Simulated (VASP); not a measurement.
# EuMn2As2 (P-3m1) in VASP: single point with PBE

Aim: the single point of EuMn2As2 with PBE.

Program: VASP 6.6.1. These are calculated values, not measurements. Logs are shortened: lines on timing, memory, paths and dates and some standing lists are left out, and cuts for length are marked.

## 1. The crystal as given

The structure is trigonal, space group P-3m1 (No. 164). The conventional cell has a = 4.287 Å, b = 4.287 Å, c = 7.225 Å, α = 90.00°, β = 90.00°, γ = 120.00°. Eu (site symmetry -3m) is surrounded by 6 As at 3.11 Å. Around As (site symmetry 3m) lie 4 Mn at 2.60 to 2.62 Å. Mn (site symmetry 3m) has 4 As at 2.60 to 2.62 Å as nearest neighbours.

## 2. Single point, PBE, collinear spin, ferromagnetic start

INCAR

```
  ALGO = Normal
  EDIFF = 1E-6
  ENCUT = 520
  GGA = PE
  ISIF = 2
  ISMEAR = -1
  ISPIN = 2
  LASPH = True
  LCHARG = False
  LMAXMIX = 6
  LORBIT = 11
  LREAL = False
  LWAVE = False
  MAGMOM = 8.5 0 0 5.5 5.5
  NELM = 100
  PREC = Accurate
  SIGMA = 0.05
```

KPOINTS

```
k-points
0
Gamma
  7 7 4
```

POSCAR

```
EuMn2As2
1.0
    4.2870000000      0.0000000000      0.0000000000
   -2.1435000000      3.7126509060      0.0000000000
    0.0000000000      0.0000000000      7.2250000000
Eu As Mn
1 2 2
Direct
    0.0000000000      0.0000000000      0.0000000000
    0.6666666667      0.3333333333      0.7400000000
    0.3333333333      0.6666666667      0.2600000000
    0.6666666667      0.3333333333      0.3800000000
    0.3333333333      0.6666666667      0.6200000000
```

Potentials or basis: VASP PAW PBE potentials, release 64 (Eu, As, Mn_pv).

On the command line:

```bash
$ cat potpaw_PBE.64/Eu/POTCAR potpaw_PBE.64/As/POTCAR potpaw_PBE.64/Mn_pv/POTCAR > POTCAR
$ mpirun -np 1 vasp_std > vasp.out
```

OUTCAR:

```text
EDIFF = 1E-6
   ENCUT = 520
   GGA = PE
   ISIF = 2
   ISMEAR = -1
   ISPIN = 2
   LASPH = True
   LORBIT = 11
   LREAL = False
   NELM = 100
   PREC = Accurate

 ion  position               nearest neighbor table
   1  0.000  0.000  0.000-   2 3.11   3 3.11   3 3.11   2 3.11   2 3.11   3 3.11
   2  0.667  0.333  0.740-   4 2.60   5 2.62   5 2.62   5 2.62   1 3.11   1 3.11   1 3.11
   3  0.333  0.667  0.260-   5 2.60   4 2.62   4 2.62   4 2.62   1 3.11   1 3.11   1 3.11
   4  0.667  0.333  0.380-   2 2.60   3 2.62   3 2.62   3 2.62   5 3.02   5 3.02   5 3.02
   5  0.333  0.667  0.620-   3 2.60   2 2.62   2 2.62   2 2.62   4 3.02   4 3.02   4 3.02

  LATTYP: Found a hexagonal cell.
 ALAT       =     4.2870000000
 C/A-ratio  =     1.6853277350

  Lattice vectors:

 A1 = (   4.2870000000,   0.0000000000,   0.0000000000)
 A2 = (  -2.1435000000,   3.7126509060,   0.0000000000)
 A3 = (   0.0000000000,   0.0000000000,   7.2250000000)

Analysis of symmetry for initial positions (statically):
=====================================================================
 Subroutine PRICEL returns:
 Original cell was already a primitive cell.

 Routine SETGRP: Setting up the symmetry group for a
 hexagonal supercell.

 Subroutine GETGRP returns: Found 12 space group operations
 (whereof 12 operations were pure point group operations)
 out of a pool of 24 trial point group operations.

The static configuration has the point symmetry D_3d.

Analysis of symmetry for dynamics (positions and initial velocities):
=====================================================================
 Subroutine PRICEL returns:
 Original cell was already a primitive cell.

 Routine SETGRP: Setting up the symmetry group for a
 hexagonal supercell.

 Subroutine GETGRP returns: Found 12 space group operations
 (whereof 12 operations were pure point group operations)
 out of a pool of 24 trial point group operations.

The dynamic configuration has the point symmetry D_3d.

Analysis of structural, dynamic, and magnetic symmetry:
=====================================================================
 Subroutine PRICEL returns:
 Original cell was already a primitive cell.

 Routine SETGRP: Setting up the symmetry group for a
 hexagonal supercell.

 Subroutine GETGRP returns: Found 12 space group operations
 (whereof 12 operations were pure point group operations)
 out of a pool of 24 trial point group operations.

The overall configuration has the point symmetry D_3d.

 Subroutine INISYM returns: Found 12 space group operations
 (whereof 12 operations are pure point group operations),
 and found     1 'primitive' translations

----------------------------------------------------------------------------------------

                                     Primitive cell

  volume of cell :     114.9941

  direct lattice vectors                    reciprocal lattice vectors
     4.287000000  0.000000000  0.000000000     0.233263354  0.134674660  0.000000000
    -2.143500000  3.712650906  0.000000000     0.000000000  0.269349321  0.000000000
     0.000000000  0.000000000  7.225000000     0.000000000  0.000000000  0.138408304

  length of vectors
     4.287000000  4.287000000  7.225000000     0.269349321  0.269349321  0.138408304

  position of ions in fractional coordinates (direct lattice)
     0.000000000  0.000000000  0.000000000
     0.666666667  0.333333333  0.740000000
     0.333333333  0.666666667  0.260000000
     0.666666667  0.333333333  0.380000000
     0.333333333  0.666666667  0.620000000

  ion indices of the primitive-cell ions
   primitive index   ion index
                 1           1
                 2           2
                 3           3
                 4           4
                 5           5

----------------------------------------------------------------------------------------

 KPOINTS: k-points

Automatic generation of k-mesh.
 Grid dimensions read from file:
 generate k-points for:    7    7    4

 Generating k-lattice:

  Cartesian coordinates                     Fractional coordinates (reciprocal lattice)
     0.033323336  0.019239237  0.000000000     0.142857143  0.000000000  0.000000000
     0.000000000  0.038478474  0.000000000     0.000000000  0.142857143  0.000000000
     0.000000000  0.000000000  0.034602076     0.000000000  0.000000000  0.250000000

  Length of vectors
     0.038478474  0.038478474  0.034602076

  Shift w.r.t. Gamma in fractional coordinates (k-lattice)
     0.000000000  0.000000000  0.000000000

 Subroutine IBZKPT returns following result:
 ===========================================

 Found     28 irreducible k-points:

 Following reciprocal coordinates:
            Coordinates               Weight
  0.000000  0.000000  0.000000      1.000000
  0.142857  0.000000  0.000000      6.000000
  0.285714  0.000000  0.000000      6.000000
  0.428571  0.000000  0.000000      6.000000
  0.142857  0.142857  0.000000      6.000000
  0.285714  0.142857  0.000000     12.000000
[... 16 lines left out ...]
  0.285714  0.000000  0.500000      6.000000
  0.428571  0.000000  0.500000      6.000000
 [... further k-points ...]
   k-points           NKPTS =     28   k-points in BZ     NKDIM =     28   number of bands    NBANDS=     41
   number of dos      NEDOS =    301   number of ions     NIONS =      5
   total plane-waves  NPLWV =  55296
   dimension x,y,z NGX =    32 NGY =   32 NGZ =   54
   dimension x,y,z NGXF=    64 NGYF=   64 NGZF=  108
   ions per type =               1   2   2
   NGX,Y,Z   is equivalent  to a cutoff of  12.41, 12.41, 12.43 a.u.
   NGXF,Y,Z  is equivalent  to a cutoff of  24.82, 24.82, 24.85 a.u.
 SYSTEM =  unknown system
   PREC   = accura    normal or accurate (medium, high low for compatibility)
   ISTART =      0    job   : 0-new  1-cont  2-samecut
   ICHARG =      2    charge: 1-file 2-atom 10-const
   ISPIN  =      2    spin polarized calculation?
   LNONCOLLINEAR =      F non collinear calculations
   LSORBIT =      F    spin-orbit coupling
   LASPH  =      T    aspherical Exc in radial PAW
   ENCUT  =  520.0 eV  38.22 Ry    6.18 a.u.   7.97  7.97 13.43*2*pi/ulx,y,z
   NELM   =    100;   NELMIN=  2; NELMDL= -5     # of ELM steps
   EDIFF  = 0.1E-05   stopping-criterion for ELM
[... 8 lines left out ...]
   TEBEG  =    0.0;   TEEND  =   0.0 temperature during run
   PSTRESS=    0.0 pullay stress
   NELECT =      53.0000    total number of electrons
   NUPDOWN=      -1.0000    fix difference up-down
   EMIN   =  10.00;   EMAX   =-10.00  energy-range for DOS
   EFERMI =   0.00;   METHOD = LEGACY
   ISMEAR =    -1;   SIGMA  =   0.05  broadening in eV -4-tet -1-fermi 0-gaus
   EFERMI_NEDOS =   21; number of points for ismear=-14 and -15
   IALGO  =     38    algorithm
   IMIX   =      4    mixing-type and parameters
     AMIX     =   0.40;   BMIX     =  1.00
     AMIX_MAG =   1.60;   BMIX_MAG =  1.00
  volume/ion in A,a.u.               =      23.00       155.20
  Fermi-wavevector in a.u.,A,eV,Ry     =   1.264566  2.389684 21.757460  1.599128
  Thomas-Fermi vector in A             =   2.397865
   LORBIT       =     11    0 simple, 1 ext, 2 COOP (PROOUT), +10 PAW based schemes
   GGA     = PE    functional components
   LHFCALC =     F    Hartree Fock is set to
   AEXX    =    0.0000 exact exchange contribution
   IVDW    =     0    specifies the selected vdW correction
   LEPSILON=     F    determine dielectric tensor
   LRPA    =     F    only Hartree local field effects (RPA)
 spin polarized calculation
  energy-cutoff  :      520.00
  volume of cell :      114.99
 maximum number of plane-waves:      3120
   NGX = 15   NGY = 15   NGZ = 27

 number of electron      53.0000018 magnetization      15.3677535

 Free energy of the ion-electron system (eV)
  ---------------------------------------------------
  ext. energy  EPLUGINS =         0.00000000
  ---------------------------------------------------
  free energy    TOTEN  =       -41.11005918 eV

  energy without entropy =      -41.05141665  energy(sigma->0) =      -41.08073792

 E-fermi :   4.4462     XC(G=0): -10.0389

 val. band max:        4.4429864857   @ k =   0.1429   0.0000   0.0000
 cond. band min:       4.4488518427   @ k =   0.4286   0.0000   0.5000
 fundamental gap:      0.0058653570
 Fermi energy:         4.4462417802

 spin component 1

 k-point     1 :       0.0000    0.0000    0.0000
  band No.  band energies     occupation
      1     -45.8065      1.00000
      2     -45.8065      1.00000
      3     -45.7867      1.00000
      4     -45.7867      1.00000
      5     -45.7788      1.00000
      6     -45.7602      1.00000
[... 30 lines left out ...]
     37       6.1624      0.00000
     38       6.6987      0.00000
[... 941 lines left out ...]
     37       6.9822      0.00000
     38       7.1813      0.00000

 [... further k-points ...]

 spin component 2

 k-point     1 :       0.0000    0.0000    0.0000
  band No.  band energies     occupation
      1     -41.7110      1.00000
      2     -41.6893      1.00000
      3     -41.6714      1.00000
      4     -41.6713      1.00000
      5     -41.6478      1.00000
      6     -41.6478      1.00000
[... 30 lines left out ...]
     37       8.9631      0.00000
     38       9.0553      0.00000
[... 941 lines left out ...]
     37       9.0042      0.00000
     38       9.1843      0.00000

 [... further k-points ...]

 [bands above 38 left out]

------------------------ aborting loop because EDIFF is reached ----------------------------------------

  FORCE on cell =-STRESS in cart. coord.  units (eV):
  Direction    XX          YY          ZZ          XY          YZ          ZX
  --------------------------------------------------------------------------------------
  -------------------------------------------------------------------------------------
  Total       -2.0673381     -2.0673381     -1.6890330      0.0000000     -0.0000000      0.0000000
  in kB      -28.8035912    -28.8035912    -23.5327811      0.0000000     -0.0000000      0.0000000
  external PRESSURE =     -27.0466545 kB  Pullay stress =       0.0000000 kB

 VOLUME and BASIS-vectors are now :
 -----------------------------------------------------------------------------
  energy-cutoff  :      520.00
  volume of cell :      114.99
      direct lattice vectors                 reciprocal lattice vectors
     4.287000000  0.000000000  0.000000000     0.233263354  0.134674660  0.000000000
    -2.143500000  3.712650906  0.000000000     0.000000000  0.269349321  0.000000000
     0.000000000  0.000000000  7.225000000     0.000000000  0.000000000  0.138408304

 POSITION                                       TOTAL-FORCE (eV/Angst)
 -----------------------------------------------------------------------------------
      0.00000      0.00000      0.00000        -0.000000      0.000000      0.000000
      2.14350      1.23755      5.34650        -0.000000      0.000000     -0.138130
     -0.00000      2.47510      1.87850         0.000000      0.000000      0.138130
      2.14350      1.23755      2.74550        -0.000000      0.000000     -0.184911
     -0.00000      2.47510      4.47950         0.000000     -0.000000      0.184911
 -----------------------------------------------------------------------------------
    total drift:                                0.000000      0.000000      0.000000

  FREE ENERGIE OF THE ION-ELECTRON SYSTEM (eV)
  ---------------------------------------------------
  free  energy   TOTEN  =       -41.1100591845 eV

  energy  without entropy=      -41.0514166521  energy(sigma->0) =      -41.08073792

 total charge

# of ion       s       p       d       f       tot
--------------------------------------------------
    1        2.035   5.740   0.361   6.575  14.711
    2        1.200   1.586   0.029   0.000   2.815
    3        1.200   1.586   0.029   0.000   2.815
    4        0.265   6.199   4.952   0.000  11.416
    5        0.265   6.199   4.952   0.000  11.416
--------------------------------------------------
tot          4.965  21.310  10.323   6.575  43.173

 magnetization (x)

# of ion       s       p       d       f       tot
--------------------------------------------------
    1       -0.009  -0.109   0.122   6.550   6.553
    2       -0.000  -0.061   0.012   0.000  -0.049
    3       -0.000  -0.061   0.012   0.000  -0.049
    4        0.037   0.042   3.822   0.000   3.901
    5        0.037   0.042   3.822   0.000   3.901
--------------------------------------------------
tot          0.065  -0.148   7.790   6.550  14.257
```

Run time: 7.4 min. Hardware: 1 thread of Intel Xeon Platinum 8488C (Sapphire Rapids), shared host; peak memory 0.43 GiB.

What came out:

* Free energy: -41.1101 eV
* Pressure: -2.7 GPa
* Largest force: 0.185 eV/Å
* Band gap on the k mesh: none (metal or under the smearing width)
* Net moment: 15.37 μB per cell
* Site moments: Eu +6.55; As -0.05; Mn +3.90 μB
* Valence electrons inside the program's atomic spheres: Eu 14.71; As 2.81; Mn 11.42

Forces on the atoms (eV/Å):
```
Eu   0.000  0.000  0.000
As   0.000  0.000 -0.138
As   0.000  0.000  0.138
Mn   0.000  0.000 -0.185
Mn   0.000  0.000  0.185
```

Caveat: spin-orbit coupling is left out, which moves the levels of the heavy elements; without U or exact exchange the f levels are misplaced, which can shift volumes; only a ferromagnetic start was run, and an antiferromagnetic order may lie lower in energy. The state reached can hang on the start; a lower one may exist.
